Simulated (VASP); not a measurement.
# AlIr (Pm-3m) in VASP: a series of runs

One crystal, AlIr, is run at these levels: PBEsol; tasks: relaxation of cell and atoms.

Everything below comes from runs of VASP 6.6.1. Logs are shortened: lines on timing, memory, paths and dates and some standing lists are left out, and cuts for length are marked.

### 1 The cell of the first run

Symmetry: Pm-3m, No. 221, cubic system. The conventional cell has a = 2.989 Å, b = 2.989 Å, c = 2.989 Å, α = 90.00°, β = 90.00°, γ = 90.00°. Al (site symmetry m-3m) is surrounded by 8 Ir at 2.59 Å. Ir (site symmetry m-3m) has 8 Al at 2.59 Å as nearest neighbours.

The cell comes from a database or a generator and needn't be the stable form of this composition.

### 2 Relaxation of cell and atoms, PBEsol, target pressure 7 GPa, at which the enthalpy is minimised (cell relaxed at 7 GPa)

INCAR

```
SYSTEM = AlIr
ALGO = Normal
EDIFF = 1E-6
EDIFFG = -0.002
ENCUT = 600
GGA = PS
IBRION = 2
ISIF = 3
ISMEAR = -1
LASPH = .TRUE.
LCHARG = .FALSE.
LREAL = .FALSE.
LWAVE = .FALSE.
NELM = 80
NSW = 100
PREC = Accurate
PSTRESS = 70.0
SIGMA = 0.08
```

KPOINTS

```
k-points
0
G
  16 16 16
  0 0 0
```

POSCAR

```
AlIr
1.0
    2.9893915711      0.0000000000      0.0000000000
    0.0000000000      2.9893915711      0.0000000000
    0.0000000000      0.0000000000      2.9893915711
Al Ir
1 1
Direct
    0.0000000000      0.0000000000      0.0000000000
    0.5000000000      0.5000000000      0.5000000000
```

Potentials or basis: VASP PAW PBE potentials, release 64 (Al, Ir).

Started as:

```sh
cat potpaw_PBE.64/Al/POTCAR potpaw_PBE.64/Ir/POTCAR > POTCAR
mpirun -np 1 vasp_std > vasp.out
```

OUTCAR:

```text
SYSTEM = AlIr
   EDIFF = 1E-6
   EDIFFG = -0.002
   ENCUT = 600
   GGA = PS
   IBRION = 2
   ISIF = 3
   ISMEAR = -1
   LASPH = .TRUE.
   LREAL = .FALSE.
   NELM = 80
   NSW = 100
   PREC = Accurate
   PSTRESS = 70.0

 ion  position               nearest neighbor table
   1  0.000  0.000  0.000-   2 2.59   2 2.59   2 2.59   2 2.59   2 2.59   2 2.59   2 2.59   2 2.59

   2  0.500  0.500  0.500-   1 2.59   1 2.59   1 2.59   1 2.59   1 2.59   1 2.59   1 2.59   1 2.59

  LATTYP: Found a simple cubic cell.
 ALAT       =     2.9893915711

  Lattice vectors:

 A1 = (   2.9893915711,   0.0000000000,   0.0000000000)
 A2 = (   0.0000000000,   2.9893915711,   0.0000000000)
 A3 = (   0.0000000000,   0.0000000000,   2.9893915711)

Analysis of symmetry for initial positions (statically):
=====================================================================
 Subroutine PRICEL returns:
 Original cell was already a primitive cell.

 Routine SETGRP: Setting up the symmetry group for a
 simple cubic supercell.

 Subroutine GETGRP returns: Found 48 space group operations
 (whereof 48 operations were pure point group operations)
 out of a pool of 48 trial point group operations.

The static configuration has the point symmetry O_h .

Analysis of symmetry for dynamics (positions and initial velocities):
=====================================================================
 Subroutine PRICEL returns:
 Original cell was already a primitive cell.

 Routine SETGRP: Setting up the symmetry group for a
 simple cubic supercell.

 Subroutine GETGRP returns: Found 48 space group operations
 (whereof 48 operations were pure point group operations)
 out of a pool of 48 trial point group operations.

The dynamic configuration has the point symmetry O_h .

 Subroutine INISYM returns: Found 48 space group operations
 (whereof 48 operations are pure point group operations),
 and found     1 'primitive' translations

----------------------------------------------------------------------------------------

                                     Primitive cell

  volume of cell :      26.7146

  direct lattice vectors                    reciprocal lattice vectors
     2.989391571  0.000000000  0.000000000     0.334516231  0.000000000  0.000000000
     0.000000000  2.989391571  0.000000000     0.000000000  0.334516231  0.000000000
     0.000000000  0.000000000  2.989391571     0.000000000  0.000000000  0.334516231

  length of vectors
     2.989391571  2.989391571  2.989391571     0.334516231  0.334516231  0.334516231

  position of ions in fractional coordinates (direct lattice)
     0.000000000  0.000000000  0.000000000
     0.500000000  0.500000000  0.500000000

  ion indices of the primitive-cell ions
   primitive index   ion index
                 1           1
                 2           2

----------------------------------------------------------------------------------------

 KPOINTS: k-points

Automatic generation of k-mesh.
 Grid dimensions read from file:
 generate k-points for:   16   16   16

 Generating k-lattice:

  Cartesian coordinates                     Fractional coordinates (reciprocal lattice)
     0.020907264  0.000000000  0.000000000     0.062500000  0.000000000  0.000000000
     0.000000000  0.020907264  0.000000000     0.000000000  0.062500000  0.000000000
     0.000000000  0.000000000  0.020907264     0.000000000  0.000000000  0.062500000

  Length of vectors
     0.020907264  0.020907264  0.020907264

  Shift w.r.t. Gamma in fractional coordinates (k-lattice)
     0.000000000  0.000000000  0.000000000

 Subroutine IBZKPT returns following result:
 ===========================================

 Found    165 irreducible k-points:

 Following reciprocal coordinates:
            Coordinates               Weight
  0.000000  0.000000  0.000000      1.000000
  0.062500  0.000000  0.000000      6.000000
  0.125000  0.000000  0.000000      6.000000
  0.187500  0.000000  0.000000      6.000000
  0.250000  0.000000  0.000000      6.000000
  0.312500  0.000000  0.000000      6.000000
[... 16 lines left out ...]
  0.437500  0.125000  0.000000     24.000000
  0.500000  0.125000  0.000000     12.000000
 [... further k-points ...]
   k-points           NKPTS =    165   k-points in BZ     NKDIM =    165   number of bands    NBANDS=     10
   number of dos      NEDOS =    301   number of ions     NIONS =      2
   total plane-waves  NPLWV =  13824
   dimension x,y,z NGX =    24 NGY =   24 NGZ =   24
   dimension x,y,z NGXF=    48 NGYF=   48 NGZF=   48
   ions per type =               1   1
   NGX,Y,Z   is equivalent  to a cutoff of  13.35, 13.35, 13.35 a.u.
   NGXF,Y,Z  is equivalent  to a cutoff of  26.69, 26.69, 26.69 a.u.
 SYSTEM =  AlIr
   PREC   = accura    normal or accurate (medium, high low for compatibility)
   ISTART =      0    job   : 0-new  1-cont  2-samecut
   ICHARG =      2    charge: 1-file 2-atom 10-const
   ISPIN  =      1    spin polarized calculation?
   LNONCOLLINEAR =      F non collinear calculations
   LSORBIT =      F    spin-orbit coupling
   LASPH  =      T    aspherical Exc in radial PAW
   ENCUT  =  600.0 eV  44.10 Ry    6.64 a.u.   5.97  5.97  5.97*2*pi/ulx,y,z
   NELM   =     80;   NELMIN=  2; NELMDL= -5     # of ELM steps
   EDIFF  = 0.1E-05   stopping-criterion for ELM
   LREAL  =      F    real-space projection
   EDIFFG = -.2E-02   stopping-criterion for IOM
   NSW    =    100    number of steps for IOM
   IBRION =      2    ionic relax: 0-MD 1-quasi-New 2-CG
   NFREE  =      1    steps in history (QN), initial steepest desc. (CG)
   ISIF   =      3    stress and relaxation
   ISYM   =      2    0-nonsym 1-usesym 2-fastsym
   POTIM  = 0.5000    time-step for ionic-motion
   TEBEG  =    0.0;   TEEND  =   0.0 temperature during run
   PSTRESS=   70.0 pullay stress
   NELECT =      12.0000    total number of electrons
   NUPDOWN=      -1.0000    fix difference up-down
   EMIN   =  10.00;   EMAX   =-10.00  energy-range for DOS
   EFERMI =   0.00;   METHOD = LEGACY
   ISMEAR =    -1;   SIGMA  =   0.08  broadening in eV -4-tet -1-fermi 0-gaus
   EFERMI_NEDOS =   21; number of points for ismear=-14 and -15
   IALGO  =     38    algorithm
   IMIX   =      4    mixing-type and parameters
     AMIX     =   0.40;   BMIX     =  1.00
     AMIX_MAG =   1.60;   BMIX_MAG =  1.00
  volume/ion in A,a.u.               =      13.36        90.14
  Fermi-wavevector in a.u.,A,eV,Ry     =   1.253774  2.369288 21.387653  1.571948
  Thomas-Fermi vector in A             =   2.387610
   LORBIT       =      0    0 simple, 1 ext, 2 COOP (PROOUT), +10 PAW based schemes
   GGA     = PS    functional components
   LHFCALC =     F    Hartree Fock is set to
   AEXX    =    0.0000 exact exchange contribution
   IVDW    =     0    specifies the selected vdW correction
   LEPSILON=     F    determine dielectric tensor
   LRPA    =     F    only Hartree local field effects (RPA)
 conjugate gradient relaxation of ions
 non-spin polarized calculation
  energy-cutoff  :      600.00
  volume of cell :       26.71
 maximum number of plane-waves:       912
 NGX is ok and might be reduce to    24
   NGX = 11   NGY = 11   NGZ = 11

--------------------------------------- Ionic step        1  -------------------------------------------

 number of electron      12.0000000 magnetization

 Free energy of the ion-electron system (eV)
  ---------------------------------------------------
  ext. energy  EPLUGINS =         0.00000000
  ---------------------------------------------------
  free energy    TOTEN  =       -15.80302616 eV

  energy without entropy =      -15.79230288  energy(sigma->0) =      -15.79766452

------------------------ aborting loop because EDIFF is reached ----------------------------------------

  FORCE on cell =-STRESS in cart. coord.  units (eV):
  Direction    XX          YY          ZZ          XY          YZ          ZX
  --------------------------------------------------------------------------------------
  -------------------------------------------------------------------------------------
  Total        0.0699929      0.0699929      0.0699929      0.0000000      0.0000000     -0.0000000
  in kB        4.1977457      4.1977457      4.1977457      0.0000000      0.0000000     -0.0000000
  external PRESSURE =     -65.8022543 kB  Pullay stress =      70.0000000 kB
[... 99 lines left out ...]
  enthalpy is  TOTEN    =       -14.6496965033 eV   P V=        1.1389735446

--------------------------------------- Ionic step        4  -------------------------------------------

 number of electron      12.0000000 magnetization

 Free energy of the ion-electron system (eV)
  ---------------------------------------------------
  ext. energy  EPLUGINS =         0.00000000
  ---------------------------------------------------
  free energy    TOTEN  =       -15.78811592 eV

  energy without entropy =      -15.77828611  energy(sigma->0) =      -15.78320102

 E-fermi :  11.2193     XC(G=0): -12.8831

 val. band max:       11.1722786427   @ k =   0.4375   0.4375   0.0000
 cond. band min:      11.2226714467   @ k =   0.4375   0.4375   0.0625
 fundamental gap:      0.0503928040
 Fermi energy:        11.2192556398

 k-point     1 :       0.0000    0.0000    0.0000
  band No.  band energies     occupation
      1      -1.3770      2.00000
      2       5.0943      2.00000
      3       5.0943      2.00000
      4       9.3594      2.00000
      5       9.3594      2.00000
      6       9.3595      2.00000
      7      15.5463      0.00000
      8      15.5463      0.00000
      9      15.5463      0.00000
     10      21.2077      0.00000
[... 287 lines left out ...]
 k-point    24 :       0.5000    0.1250    0.0000
  band No.  band energies     occupation
      1       2.6475      2.00000
      2       3.6333      2.00000
      3       6.1045      2.00000
      4       7.3580      2.00000
      5       7.4032      2.00000
      6       9.3168      2.00000
      7      11.4972      0.06012
      8      17.3717      0.00000
      9      18.6886      0.00000
     10      21.2719      0.00000

 [... further k-points ...]
[... 5 lines left out ...]
  --------------------------------------------------------------------------------------
  -------------------------------------------------------------------------------------
  Total        1.1391546      1.1391546      1.1391546     -0.0000000      0.0000000     -0.0000000
  in kB       70.0455253     70.0455253     70.0455253     -0.0000000      0.0000000     -0.0000000
  external PRESSURE =       0.0455253 kB  Pullay stress =      70.0000000 kB
[... 17 lines left out ...]
  FREE ENERGIE OF THE ION-ELECTRON SYSTEM (eV)
  ---------------------------------------------------
  free  energy   TOTEN  =       -15.7881159163 eV

  energy  without entropy=      -15.7782861138  energy(sigma->0) =      -15.78320102

  enthalpy is  TOTEN    =       -14.6497017121 eV   P V=        1.1384142042

 reached required accuracy - stopping structural energy minimisation
```

Run time: 34 s. Hardware: 1 thread of Intel Xeon Platinum 8559C (Emerald Rapids), shared host; peak memory 0.2 GiB.

Results:

| Item | Value |
| --- | --- |
| Free energy | -15.7881 eV |
| Relaxed volume | 13.03 Å³/atom |
| Relaxed cell | a = 2.965 Å, b = 2.965 Å, c = 2.965 Å, α = 90.00°, β = 90.00°, γ = 90.00° |
| Space group after relaxing (to 0.05 Å) | Pm-3m (No. 221) |
| Energy change on relaxing (the enthalpy is what falls) | +7.5 meV/atom |
| Ionic steps | 4 |
| Pressure after relaxing | 7.0 GPa |
| Band gap on the k mesh | none (metal or under the smearing width) |

Step by step:
```csv
step,energy change (eV),largest force (eV/Å),pressure (GPa),volume (Å³)
1,0.0000,0.0000,0.42,26.71
2,0.1497,0.0000,24.57,24.65
3,0.0144,0.0000,6.88,26.07
4,0.0149,0.0000,7.00,26.06
```

Final structure:
```xyz
2
Lattice="2.9646 0.0000 0.0000 0.0000 2.9646 0.0000 0.0000 0.0000 2.9646" Properties=species:S:1:pos:R:3 pbc="T T T"
Al    0.0000    0.0000    0.0000
Ir    1.4823    1.4823    1.4823
```

Caveat: the cell is relaxed towards a set pressure, so the enthalpy falls and the energy may rise; the PAW data sets were made with another functional, which shifts forces and pressure a little. The run has no spin-orbit coupling, so splittings on Ir are missing.

### 3 Relaxation of cell and atoms, PBEsol, target pressure 10 GPa, at which the enthalpy is minimised (cell relaxed at 10 GPa)

INCAR

```
ALGO     = Normal         # electronic algorithm
EDIFF    = 1E-6           # SCF threshold, eV
EDIFFG   = -0.002         # ionic threshold
ENCUT    = 600            # plane-wave cutoff, eV
GGA      = PS             # functional
IBRION   = 2              # ionic algorithm
ISIF     = 3              # what is computed and relaxed
ISMEAR   = -1             # smearing method
LASPH    = T              # aspherical terms in the spheres
LCHARG   = F              # write CHGCAR
LREAL    = F              # projectors in reciprocal space
LWAVE    = F              # write WAVECAR
NELM     = 60             # most SCF steps
NSW      = 100            # ionic steps
PREC     = Accurate       # precision mode
PSTRESS  = 100.0        
SIGMA    = 0.08           # smearing width, eV
```

KPOINTS

```
k-points
0
Gamma
  16 16 16
```

POSCAR is that of step 2.

Potentials or basis: VASP PAW PBE potentials, release 64 (Al, Ir).

Started as:

```sh
cat potpaw_PBE.64/Al/POTCAR potpaw_PBE.64/Ir/POTCAR > POTCAR
mpirun -np 1 vasp_std > vasp.out
```

OUTCAR:

```text
EDIFF = 1E-6
   EDIFFG = -0.002
   ENCUT = 600
   GGA = PS
   IBRION = 2
   ISIF = 3
   ISMEAR = -1
   LASPH = T
   LREAL = F
   NELM = 60
   NSW = 100
   PREC = Accurate
   PSTRESS = 100.0

 ion  position               nearest neighbor table
   1  0.000  0.000  0.000-   2 2.59   2 2.59   2 2.59   2 2.59   2 2.59   2 2.59   2 2.59   2 2.59

   2  0.500  0.500  0.500-   1 2.59   1 2.59   1 2.59   1 2.59   1 2.59   1 2.59   1 2.59   1 2.59

  LATTYP: Found a simple cubic cell.
 ALAT       =     2.9893915711

  Lattice vectors:

 A1 = (   2.9893915711,   0.0000000000,   0.0000000000)
 A2 = (   0.0000000000,   2.9893915711,   0.0000000000)
 A3 = (   0.0000000000,   0.0000000000,   2.9893915711)

Analysis of symmetry for initial positions (statically):
=====================================================================
[... 412 lines left out ...]

 E-fermi :  11.3912     XC(G=0): -12.9367

 val. band max:       11.3438661628   @ k =   0.4375   0.4375   0.0000
 cond. band min:      11.3947608170   @ k =   0.4375   0.4375   0.0625
 fundamental gap:      0.0508946542
 Fermi energy:        11.3912246281

 k-point     1 :       0.0000    0.0000    0.0000
  band No.  band energies     occupation
      1      -1.3150      2.00000
      2       5.1673      2.00000
      3       5.1673      2.00000
      4       9.5022      2.00000
      5       9.5022      2.00000
      6       9.5022      2.00000
      7      15.7351      0.00000
      8      15.7351      0.00000
      9      15.7351      0.00000
     10      21.4122      0.00000
[... 287 lines left out ...]
 k-point    24 :       0.5000    0.1250    0.0000
  band No.  band energies     occupation
      1       2.7257      2.00000
      2       3.7397      2.00000
      3       6.1936      2.00000
      4       7.4728      2.00000
      5       7.5161      2.00000
      6       9.4585      2.00000
      7      11.6776      0.05427
      8      17.5231      0.00000
      9      18.8865      0.00000
     10      21.4782      0.00000

 [... further k-points ...]
[... 5 lines left out ...]
  --------------------------------------------------------------------------------------
  -------------------------------------------------------------------------------------
  Total        1.6067383      1.6067383      1.6067383     -0.0000000     -0.0000000      0.0000000
  in kB       99.8337293     99.8337293     99.8337293     -0.0000000     -0.0000000      0.0000000
  external PRESSURE =      -0.1662707 kB  Pullay stress =     100.0000000 kB
[... 21 lines left out ...]
  energy  without entropy=      -15.7643009933  energy(sigma->0) =      -15.76904548

  enthalpy is  TOTEN    =       -14.1643756624 eV   P V=        1.6094142982

 reached required accuracy - stopping structural energy minimisation
```

OSZICAR:

```text
N       E                     dE             d eps       ncg     rms          rms(c)
DAV:   1     0.655856701401E+02    0.65586E+02   -0.58624E+03  3324   0.120E+03
DAV:   2    -0.135298819526E+02   -0.79116E+02   -0.73117E+02  3314   0.244E+02
DAV:   3    -0.165303065482E+02   -0.30004E+01   -0.29209E+01  4126   0.523E+01
DAV:   4    -0.165805048841E+02   -0.50198E-01   -0.50098E-01  3844   0.630E+00
[... 47 lines left out ...]
       N       E                     dE             d eps       ncg     rms          rms(c)
DAV:   1    -0.157739164709E+02    0.17689E-02   -0.30960E-03  3492   0.852E-01    0.107E-01
DAV:   2    -0.157737925697E+02    0.12390E-03   -0.77818E-04  3834   0.328E-01    0.142E-02
DAV:   3    -0.157737902306E+02    0.23390E-05   -0.11648E-05  3522   0.409E-02    0.584E-03
DAV:   4    -0.157737899606E+02    0.27004E-06   -0.17698E-06  3228   0.818E-03
   7 F= -.14164376E+02 E0= -.14159631E+02  d E =-.763051E-05
```

Wall time 52 s (1 thread of Intel Xeon Platinum 8559C (Emerald Rapids), shared host); peak memory 0.21 GiB.

What came out:

| Property | Result |
| --- | --- |
| Free energy | -15.7738 eV |
| Relaxed volume | 12.89 Å³/atom |
| Relaxed cell | a = 2.954 Å, b = 2.954 Å, c = 2.954 Å, α = 90.00°, β = 90.00°, γ = 90.00° |
| Space group after relaxing (to 0.05 Å) | Pm-3m (No. 221) |
| Energy change on relaxing (the enthalpy is what falls) | +14.6 meV/atom |
| Ionic steps | 7 |
| Pressure after relaxing | 10.0 GPa |
| Band gap on the k mesh | none (metal or under the smearing width) |

Step by step:
| step | energy change (eV) | largest force (eV/Å) | pressure (GPa) | volume (Å³) |
| --- | --- | --- | --- | --- |
| 1 | 0.0000 | 0.0000 | 0.42 | 26.71 |
| 2 | 0.3278 | 0.0000 | 38.95 | 23.74 |
| 3 | 0.0276 | 0.0000 | 9.70 | 25.81 |
| 4 | 0.0291 | 0.0000 | 9.95 | 25.79 |
| 5 | 0.0302 | 0.0000 | 10.18 | 25.77 |
| 6 | 0.0273 | 0.0000 | 9.65 | 25.82 |
| 7 | 0.0292 | 0.0000 | 9.98 | 25.79 |

Final structure:
```
CELL_PARAMETERS angstrom
2.95433 0.00000 0.00000
0.00000 2.95433 0.00000
0.00000 0.00000 2.95433
ATOMIC_POSITIONS crystal
Al 0.00000 0.00000 0.00000
Ir 0.50000 0.50000 0.50000
```

Caveat: the cell is relaxed towards a set pressure, so the enthalpy falls and the energy may rise; the PAW data sets were made with another functional, which shifts forces and pressure a little.
